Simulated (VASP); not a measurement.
# PbS (Galena) (Fm-3m) in VASP: further runs

One crystal, PbS (Galena), is run at these levels: optB86b exchange with PBE correlation, PW86R exchange with PBE correlation, CX exchange with PBE correlation; tasks: xc cell.

Everything below comes from runs of VASP 6.6.1. Logs are shortened: lines on timing, memory, paths and dates and some standing lists are left out, and cuts for length are marked.

## (1) Starting point

It takes space group Fm-3m (No. 225, cubic). Conventional cell: a = 5.931 Å, b = 5.931 Å, c = 5.931 Å, α = 90.00°, β = 90.00°, γ = 90.00°. Pb (site symmetry m-3m) is surrounded by 6 S at 2.97 Å. S (site symmetry m-3m) is surrounded by 6 Pb at 2.97 Å.

## (2) Xc cell, optB86b exchange with PBE correlation

POSCAR

```
PbS
1.0
    0.0000000000      2.9657500000      2.9657500000
    2.9657500000      0.0000000000      2.9657500000
    2.9657500000      2.9657500000      0.0000000000
Pb S
1 1
Direct
    0.0000000000      0.0000000000      0.0000000000
    0.5000000000      0.5000000000      0.5000000000
```

INCAR.step1

```
SYSTEM = PbS
ALGO     = Normal         ! electronic algorithm
EDIFF    = 1E-7           ! SCF threshold, eV
EDIFFG   = -0.005         ! ionic threshold
ENCUT    = 600            ! plane-wave cutoff, eV
GGA      = MK             ! functional
GGA_COMPAT= .False.      
IBRION   = 2              ! ionic algorithm
ISIF     = 3              ! what is computed and relaxed
ISMEAR   = 0              ! smearing method
LASPH    = .True.         ! aspherical terms in the spheres
LCHARG   = .False.        ! write CHGCAR
LREAL    = .False.        ! projectors in reciprocal space
LWAVE    = .False.        ! write WAVECAR
NELM     = 150            ! most SCF steps
NSW      = 60             ! ionic steps
PARAM1   = 0.1234       
PARAM2   = 1.0          
PREC     = Accurate       ! precision mode
SIGMA    = 0.02           ! smearing width, eV
```

INCAR.step2

```
SYSTEM = PbS
ALGO     = Normal         ! electronic algorithm
EDIFF    = 1E-7           ! SCF threshold, eV
EDIFFG   = -0.005         ! ionic threshold
ENCUT    = 600            ! plane-wave cutoff, eV
GGA      = MK             ! functional
GGA_COMPAT= .False.      
IBRION   = 2              ! ionic algorithm
ISIF     = 3              ! what is computed and relaxed
ISMEAR   = 0              ! smearing method
LASPH    = .True.         ! aspherical terms in the spheres
LCHARG   = .False.        ! write CHGCAR
LREAL    = .False.        ! projectors in reciprocal space
LWAVE    = .False.        ! write WAVECAR
NELM     = 150            ! most SCF steps
NSW      = 40             ! ionic steps
PARAM1   = 0.1234       
PARAM2   = 1.0          
PREC     = Accurate       ! precision mode
SIGMA    = 0.02           ! smearing width, eV
```

INCAR.step3

```
SYSTEM = PbS
ALGO     = Normal         ! electronic algorithm
EDIFF    = 1E-7           ! SCF threshold, eV
ENCUT    = 600            ! plane-wave cutoff, eV
GGA      = MK             ! functional
GGA_COMPAT= .False.      
ISIF     = 2              ! what is computed and relaxed
ISMEAR   = 0              ! smearing method
LASPH    = .True.         ! aspherical terms in the spheres
LCHARG   = .False.        ! write CHGCAR
LREAL    = .False.        ! projectors in reciprocal space
LWAVE    = .False.        ! write WAVECAR
NBANDS   = 17             ! bands
NELM     = 150            ! most SCF steps
PARAM1   = 0.1234       
PARAM2   = 1.0          
PREC     = Accurate       ! precision mode
SIGMA    = 0.02           ! smearing width, eV
```

KPOINTS

```
k-points
0
Gamma
  6 6 6
```

KPOINTS_OPT

```
path GXWKGLUWLK,UX
8
line-mode
reciprocal
 0.0000000000  0.0000000000  0.0000000000  G
 0.5000000000  0.0000000000  0.5000000000  X

 0.5000000000  0.0000000000  0.5000000000  X
 0.5000000000  0.2500000000  0.7500000000  W

 0.5000000000  0.2500000000  0.7500000000  W
 0.3750000000  0.3750000000  0.7500000000  K

 0.3750000000  0.3750000000  0.7500000000  K
 0.0000000000  0.0000000000  0.0000000000  G

 0.0000000000  0.0000000000  0.0000000000  G
 0.5000000000  0.5000000000  0.5000000000  L

 0.5000000000  0.5000000000  0.5000000000  L
 0.6250000000  0.2500000000  0.6250000000  U

 0.6250000000  0.2500000000  0.6250000000  U
 0.5000000000  0.2500000000  0.7500000000  W

 0.5000000000  0.2500000000  0.7500000000  W
 0.5000000000  0.5000000000  0.5000000000  L

 0.5000000000  0.5000000000  0.5000000000  L
 0.3750000000  0.3750000000  0.7500000000  K

 0.6250000000  0.2500000000  0.6250000000  U
 0.5000000000  0.0000000000  0.5000000000  X
```

Potentials or basis: VASP PAW PBE potentials, release 64 (Pb_d, S).

The run is started by

```bash
cat potpaw_PBE.64/Pb_d/POTCAR potpaw_PBE.64/S/POTCAR > POTCAR
cp INCAR.step1 INCAR
cp POSCAR.step1 POSCAR
mpirun -np 1 vasp_std > vasp.out
cp CONTCAR POSCAR
rm WAVECAR CHG
cp INCAR.step2 INCAR
mpirun -np 1 vasp_std > vasp.out
cp CONTCAR POSCAR
rm WAVECAR CHG
cp INCAR.step3 INCAR
mpirun -np 1 vasp_std > vasp.out
```

OUTCAR:

```text
SYSTEM = PbS
   EDIFF = 1E-7
   ENCUT = 600
   GGA = MK
   ISIF = 2
   ISMEAR = 0
   LASPH = .True.
   LREAL = .False.
   NELM = 150
   PREC = Accurate

 ion  position               nearest neighbor table
   1  0.000  0.000  0.000-   2 2.95   2 2.95   2 2.95   2 2.95   2 2.95   2 2.95
   2  0.500  0.500  0.500-   1 2.95   1 2.95   1 2.95   1 2.95   1 2.95   1 2.95

  LATTYP: Found a face centered cubic cell.
 ALAT       =     5.8961972383

  Lattice vectors:

 A1 = (   0.0000000000,   2.9480986191,   2.9480986191)
 A2 = (   2.9480986191,   0.0000000000,   2.9480986191)
 A3 = (   2.9480986191,   2.9480986191,   0.0000000000)

Analysis of symmetry for initial positions (statically):
=====================================================================
 Subroutine PRICEL returns:
 Original cell was already a primitive cell.

 Routine SETGRP: Setting up the symmetry group for a
 face centered cubic supercell.

 Subroutine GETGRP returns: Found 48 space group operations
[... 9 lines left out ...]

 Routine SETGRP: Setting up the symmetry group for a
 face centered cubic supercell.

 Subroutine GETGRP returns: Found 48 space group operations
[... 11 lines left out ...]
                                     Primitive cell

  volume of cell :      51.2455

  direct lattice vectors                    reciprocal lattice vectors
     0.000000000  2.948098619  2.948098619    -0.169600839  0.169600839  0.169600839
     2.948098619  0.000000000  2.948098619     0.169600839 -0.169600839  0.169600839
     2.948098619  2.948098619  0.000000000     0.169600839  0.169600839 -0.169600839

  length of vectors
     4.169241050  4.169241050  4.169241050     0.293757271  0.293757271  0.293757271

  position of ions in fractional coordinates (direct lattice)
     0.000000000  0.000000000  0.000000000
     0.500000000  0.500000000  0.500000000

  ion indices of the primitive-cell ions
   primitive index   ion index
                 1           1
                 2           2

----------------------------------------------------------------------------------------

 KPOINTS: k-points

Automatic generation of k-mesh.
 Grid dimensions read from file:
 generate k-points for:    6    6    6

 Generating k-lattice:

  Cartesian coordinates                     Fractional coordinates (reciprocal lattice)
    -0.028266807  0.028266807  0.028266807     0.166666667  0.000000000  0.000000000
     0.028266807 -0.028266807  0.028266807     0.000000000  0.166666667  0.000000000
     0.028266807  0.028266807 -0.028266807     0.000000000  0.000000000  0.166666667

  Length of vectors
     0.048959545  0.048959545  0.048959545

  Shift w.r.t. Gamma in fractional coordinates (k-lattice)
     0.000000000  0.000000000  0.000000000

 Subroutine IBZKPT returns following result:
 ===========================================

 Found     16 irreducible k-points:

 Following reciprocal coordinates:
            Coordinates               Weight
  0.000000  0.000000  0.000000      1.000000
  0.166667  0.000000  0.000000      8.000000
  0.333333  0.000000  0.000000      8.000000
  0.500000  0.000000  0.000000      4.000000
  0.166667  0.166667  0.000000      6.000000
  0.333333  0.166667  0.000000     24.000000
[... 8 lines left out ...]
 -0.333333  0.333333  0.166667     24.000000
 -0.333333  0.500000  0.166667     12.000000
   k-points           NKPTS =     16   k-points in BZ     NKDIM =     16   number of bands    NBANDS=     17
   number of dos      NEDOS =    301   number of ions     NIONS =      2
   total plane-waves  NPLWV =  46656
   dimension x,y,z NGX =    36 NGY =   36 NGZ =   36
   dimension x,y,z NGXF=    72 NGYF=   72 NGZF=   72
   ions per type =               1   1
   NGX,Y,Z   is equivalent  to a cutoff of  14.35, 14.35, 14.35 a.u.
   NGXF,Y,Z  is equivalent  to a cutoff of  28.71, 28.71, 28.71 a.u.
 SYSTEM =  PbS
   PREC   = accura    normal or accurate (medium, high low for compatibility)
   ISTART =      0    job   : 0-new  1-cont  2-samecut
   ICHARG =      2    charge: 1-file 2-atom 10-const
   ISPIN  =      1    spin polarized calculation?
   LNONCOLLINEAR =      F non collinear calculations
   LSORBIT =      F    spin-orbit coupling
   LASPH  =      T    aspherical Exc in radial PAW
   ENCUT  =  600.0 eV  44.10 Ry    6.64 a.u.   8.33  8.33  8.33*2*pi/ulx,y,z
   NELM   =    150;   NELMIN=  2; NELMDL= -5     # of ELM steps
   EDIFF  = 0.1E-06   stopping-criterion for ELM
   LREAL  =      F    real-space projection
   EDIFFG = 0.1E-05   stopping-criterion for IOM
   NSW    =      0    number of steps for IOM
   IBRION =     -1    ionic relax: 0-MD 1-quasi-New 2-CG
   NFREE  =      0    steps in history (QN), initial steepest desc. (CG)
   ISIF   =      2    stress and relaxation
   ISYM   =      2    0-nonsym 1-usesym 2-fastsym
   POTIM  = 0.5000    time-step for ionic-motion
   TEBEG  =    0.0;   TEEND  =   0.0 temperature during run

   SCALEE = 1.0000    scale energy and forces
   PSTRESS=    0.0 pullay stress
   NELECT =      20.0000    total number of electrons
   NUPDOWN=      -1.0000    fix difference up-down
   EMIN   =  10.00;   EMAX   =-10.00  energy-range for DOS
   EFERMI =   0.00;   METHOD = LEGACY
   ISMEAR =     0;   SIGMA  =   0.02  broadening in eV -4-tet -1-fermi 0-gaus
   EFERMI_NEDOS =   21; number of points for ismear=-14 and -15
   IALGO  =     38    algorithm
   IMIX   =      4    mixing-type and parameters
     AMIX     =   0.40;   BMIX     =  1.00
     AMIX_MAG =   1.60;   BMIX_MAG =  1.00
  volume/ion in A,a.u.               =      25.62       172.91
  Fermi-wavevector in a.u.,A,eV,Ry     =   1.196372  2.260815 19.474092  1.431305
  Thomas-Fermi vector in A             =   2.332314
   LORBIT       =      0    0 simple, 1 ext, 2 COOP (PROOUT), +10 PAW based schemes
   GGA     = MK    functional components
   LHFCALC =     F    Hartree Fock is set to
   AEXX    =    0.0000 exact exchange contribution
   IVDW    =     0    specifies the selected vdW correction
   LEPSILON=     F    determine dielectric tensor
   LRPA    =     F    only Hartree local field effects (RPA)

   CSHIFT  =0.1000    complex shift for real part using Kramers Kronig

   OMEGAMAX=  -1.0    maximum frequency
 non-spin polarized calculation
 Gauss-broadening in eV      SIGMA  =   0.02
  energy-cutoff  :      600.00
  volume of cell :       51.25
 maximum number of plane-waves:      1724
 NGX is ok and might be reduce to    36
   NGX = 17   NGY = 17   NGZ = 17

 number of electron      20.0000002 magnetization

 Free energy of the ion-electron system (eV)
  ---------------------------------------------------
  ext. energy  EPLUGINS =         0.00000000
  ---------------------------------------------------
  free energy    TOTEN  =        -9.16201284 eV

  energy without entropy =       -9.16201284  energy(sigma->0) =       -9.16201284

 E-fermi :   6.1298     XC(G=0):  -9.9311

 val. band max:        6.0464793652   @ k =   0.5000   0.0000   0.0000
 cond. band min:       6.2153877413   @ k =   0.5000   0.0000   0.0000
 fundamental gap:      0.1689083761
 Fermi energy:         6.1298133186

 k-point     1 :       0.0000    0.0000    0.0000
  band No.  band energies     occupation
      1     -10.7516      2.00000
      2     -10.7516      2.00000
      3     -10.7516      2.00000
      4     -10.7361      2.00000
      5     -10.7361      2.00000
      6      -7.7594      2.00000
[... 9 lines left out ...]
     16      12.5549      0.00000
     17      14.3105      0.00000

 k-point     2 :       0.1667    0.0000    0.0000
  band No.  band energies     occupation
      1     -10.7505      2.00000
      2     -10.7500      2.00000
      3     -10.7500      2.00000
      4     -10.7336      2.00000
      5     -10.7336      2.00000
      6      -7.5158      2.00000
[... 9 lines left out ...]
     16      13.1835      0.00000
     17      16.2816      0.00000

 k-point     3 :       0.3333    0.0000    0.0000
  band No.  band energies     occupation
      1     -10.7650      2.00000
      2     -10.7650      2.00000
      3     -10.7493      2.00000
      4     -10.7105      2.00000
      5     -10.7105      2.00000
      6      -6.8935      2.00000
[... 9 lines left out ...]
     16      14.6123      0.00000
     17      18.2016      0.00000

 k-point     4 :       0.5000    0.0000    0.0000
  band No.  band energies     occupation
      1     -10.7733      2.00000
      2     -10.7733      2.00000
      3     -10.7491      2.00000
      4     -10.6980      2.00000
      5     -10.6980      2.00000
      6      -6.4495      2.00000
[... 9 lines left out ...]
     16      16.0273      0.00000
     17      16.4892      0.00000
[... 183 lines left out ...]
      1     -10.8262      2.00000
      2     -10.7530      2.00000
      3     -10.7416      2.00000
      4     -10.7074      2.00000
      5     -10.7025      2.00000
      6      -6.3915      2.00000
[... 9 lines left out ...]
     16      16.5526      0.00000
     17      16.8874      0.00000

 k-point    15 :      -0.3333    0.3333    0.1667
  band No.  band energies     occupation
      1     -10.8385      2.00000
      2     -10.7472      2.00000
      3     -10.7302      2.00000
      4     -10.7275      2.00000
      5     -10.6923      2.00000
      6      -6.0699      2.00000
[... 9 lines left out ...]
     16      17.3305      0.00000
     17      17.6766      0.00000

 k-point    16 :      -0.3333    0.5000    0.1667
  band No.  band energies     occupation
      1     -10.8767      2.00000
      2     -10.7574      2.00000
      3     -10.7263      2.00000
      4     -10.7094      2.00000
      5     -10.6843      2.00000
      6      -5.9421      2.00000
[... 9 lines left out ...]
     16      17.8348      0.00000
     17      18.2092      0.00000

------------------------ aborting loop because EDIFF is reached ----------------------------------------

  FORCE on cell =-STRESS in cart. coord.  units (eV):
  Direction    XX          YY          ZZ          XY          YZ          ZX
  --------------------------------------------------------------------------------------
  -------------------------------------------------------------------------------------
  Total       -0.0027639     -0.0027639     -0.0027639      0.0000000      0.0000000     -0.0000000
  in kB       -0.0864140     -0.0864140     -0.0864140      0.0000000      0.0000000     -0.0000000
  external PRESSURE =      -0.0864140 kB  Pullay stress =       0.0000000 kB

 VOLUME and BASIS-vectors are now :
 -----------------------------------------------------------------------------
  energy-cutoff  :      600.00
  volume of cell :       51.25
      direct lattice vectors                 reciprocal lattice vectors
     0.000000000  2.948098619  2.948098619    -0.169600839  0.169600839  0.169600839
     2.948098619  0.000000000  2.948098619     0.169600839 -0.169600839  0.169600839
     2.948098619  2.948098619  0.000000000     0.169600839  0.169600839 -0.169600839

 POSITION                                       TOTAL-FORCE (eV/Angst)
 -----------------------------------------------------------------------------------
      0.00000      0.00000      0.00000        -0.000000     -0.000000      0.000000
      2.94810      2.94810      2.94810         0.000000      0.000000     -0.000000
 -----------------------------------------------------------------------------------
    total drift:                                0.000000      0.000000      0.000000

  FREE ENERGIE OF THE ION-ELECTRON SYSTEM (eV)
  ---------------------------------------------------
  free  energy   TOTEN  =        -9.1620128413 eV

  energy  without entropy=       -9.1620128413  energy(sigma->0) =       -9.16201284
```

Run time: 1.7 min. Hardware: 1 thread of Intel Xeon Platinum 8488C (Sapphire Rapids), shared host; peak memory 0.21 GiB.

Results:

| Property | Result |
| --- | --- |
| Free energy | -9.1620 eV |
| Relaxed volume | 25.62 Å³/atom |
| Relaxed cell | a = 4.169 Å, b = 4.169 Å, c = 4.169 Å, α = 60.00°, β = 60.00°, γ = 60.00° |
| Space group after relaxing (to 0.05 Å) | Fm-3m (No. 225) |
| Pressure after relaxing | 0.0 GPa |
| Band gap on the k mesh | 0.17 eV, direct |
| Band gap along the path | 0.17 eV, direct |

Step by step:
```csv
step,energy change (eV),largest force (eV/Å),pressure (GPa),volume (Å³)
1,0.0000,0.0000,-1.03,52.17
2,-0.0026,0.0000,0.39,50.92
3,-0.0030,0.0000,0.00,51.25
```

Final structure:
```
Pb S
1.0
     0.00000    2.94810    2.94810
     2.94810    0.00000    2.94810
     2.94810    2.94810    0.00000
Pb S
1 1
Direct
  0.00000 0.00000 0.00000
  0.50000 0.50000 0.50000
```

Levels at the corners of the path, in eV from the valence-band top:
```csv
point,band 8,band 9,band 10,band 11,band 12,band 13
Γ,-2.31,-2.31,-2.31,5.24,5.24,5.24
X,-5.47,-3.63,-3.63,3.53,5.57,5.72
X,-5.47,-3.63,-3.63,3.53,5.57,5.72
W,-4.67,-4.67,-1.09,2.10,4.55,4.55
W,-4.67,-4.67,-1.09,2.10,4.55,4.55
K,-5.04,-3.12,-2.62,3.22,4.11,5.00
K,-5.04,-3.12,-2.62,3.22,4.11,5.00
Γ,-2.31,-2.31,-2.31,5.24,5.24,5.24
Γ,-2.31,-2.31,-2.31,5.24,5.24,5.24
L,-1.91,-1.91,0.00,0.17,1.84,1.84
L,-1.91,-1.91,0.00,0.17,1.84,1.84
U,-5.04,-3.12,-2.62,3.22,4.11,5.00
U,-5.04,-3.12,-2.62,3.22,4.11,5.00
W,-4.67,-4.67,-1.09,2.10,4.55,4.55
W,-4.67,-4.67,-1.09,2.10,4.55,4.55
L,-1.91,-1.91,0.00,0.17,1.84,1.84
L,-1.91,-1.91,0.00,0.17,1.84,1.84
K,-5.04,-3.12,-2.62,3.22,4.11,5.00
U,-5.04,-3.12,-2.62,3.22,4.11,5.00
X,-5.47,-3.63,-3.63,3.53,5.57,5.72
```

Caveat: the PAW data sets were made with another functional, which shifts forces and pressure a little; spin-orbit coupling is left out, which as a rule narrows the gap of such compounds by several tenths of an eV.

(Part 1 of 3 ends here.)
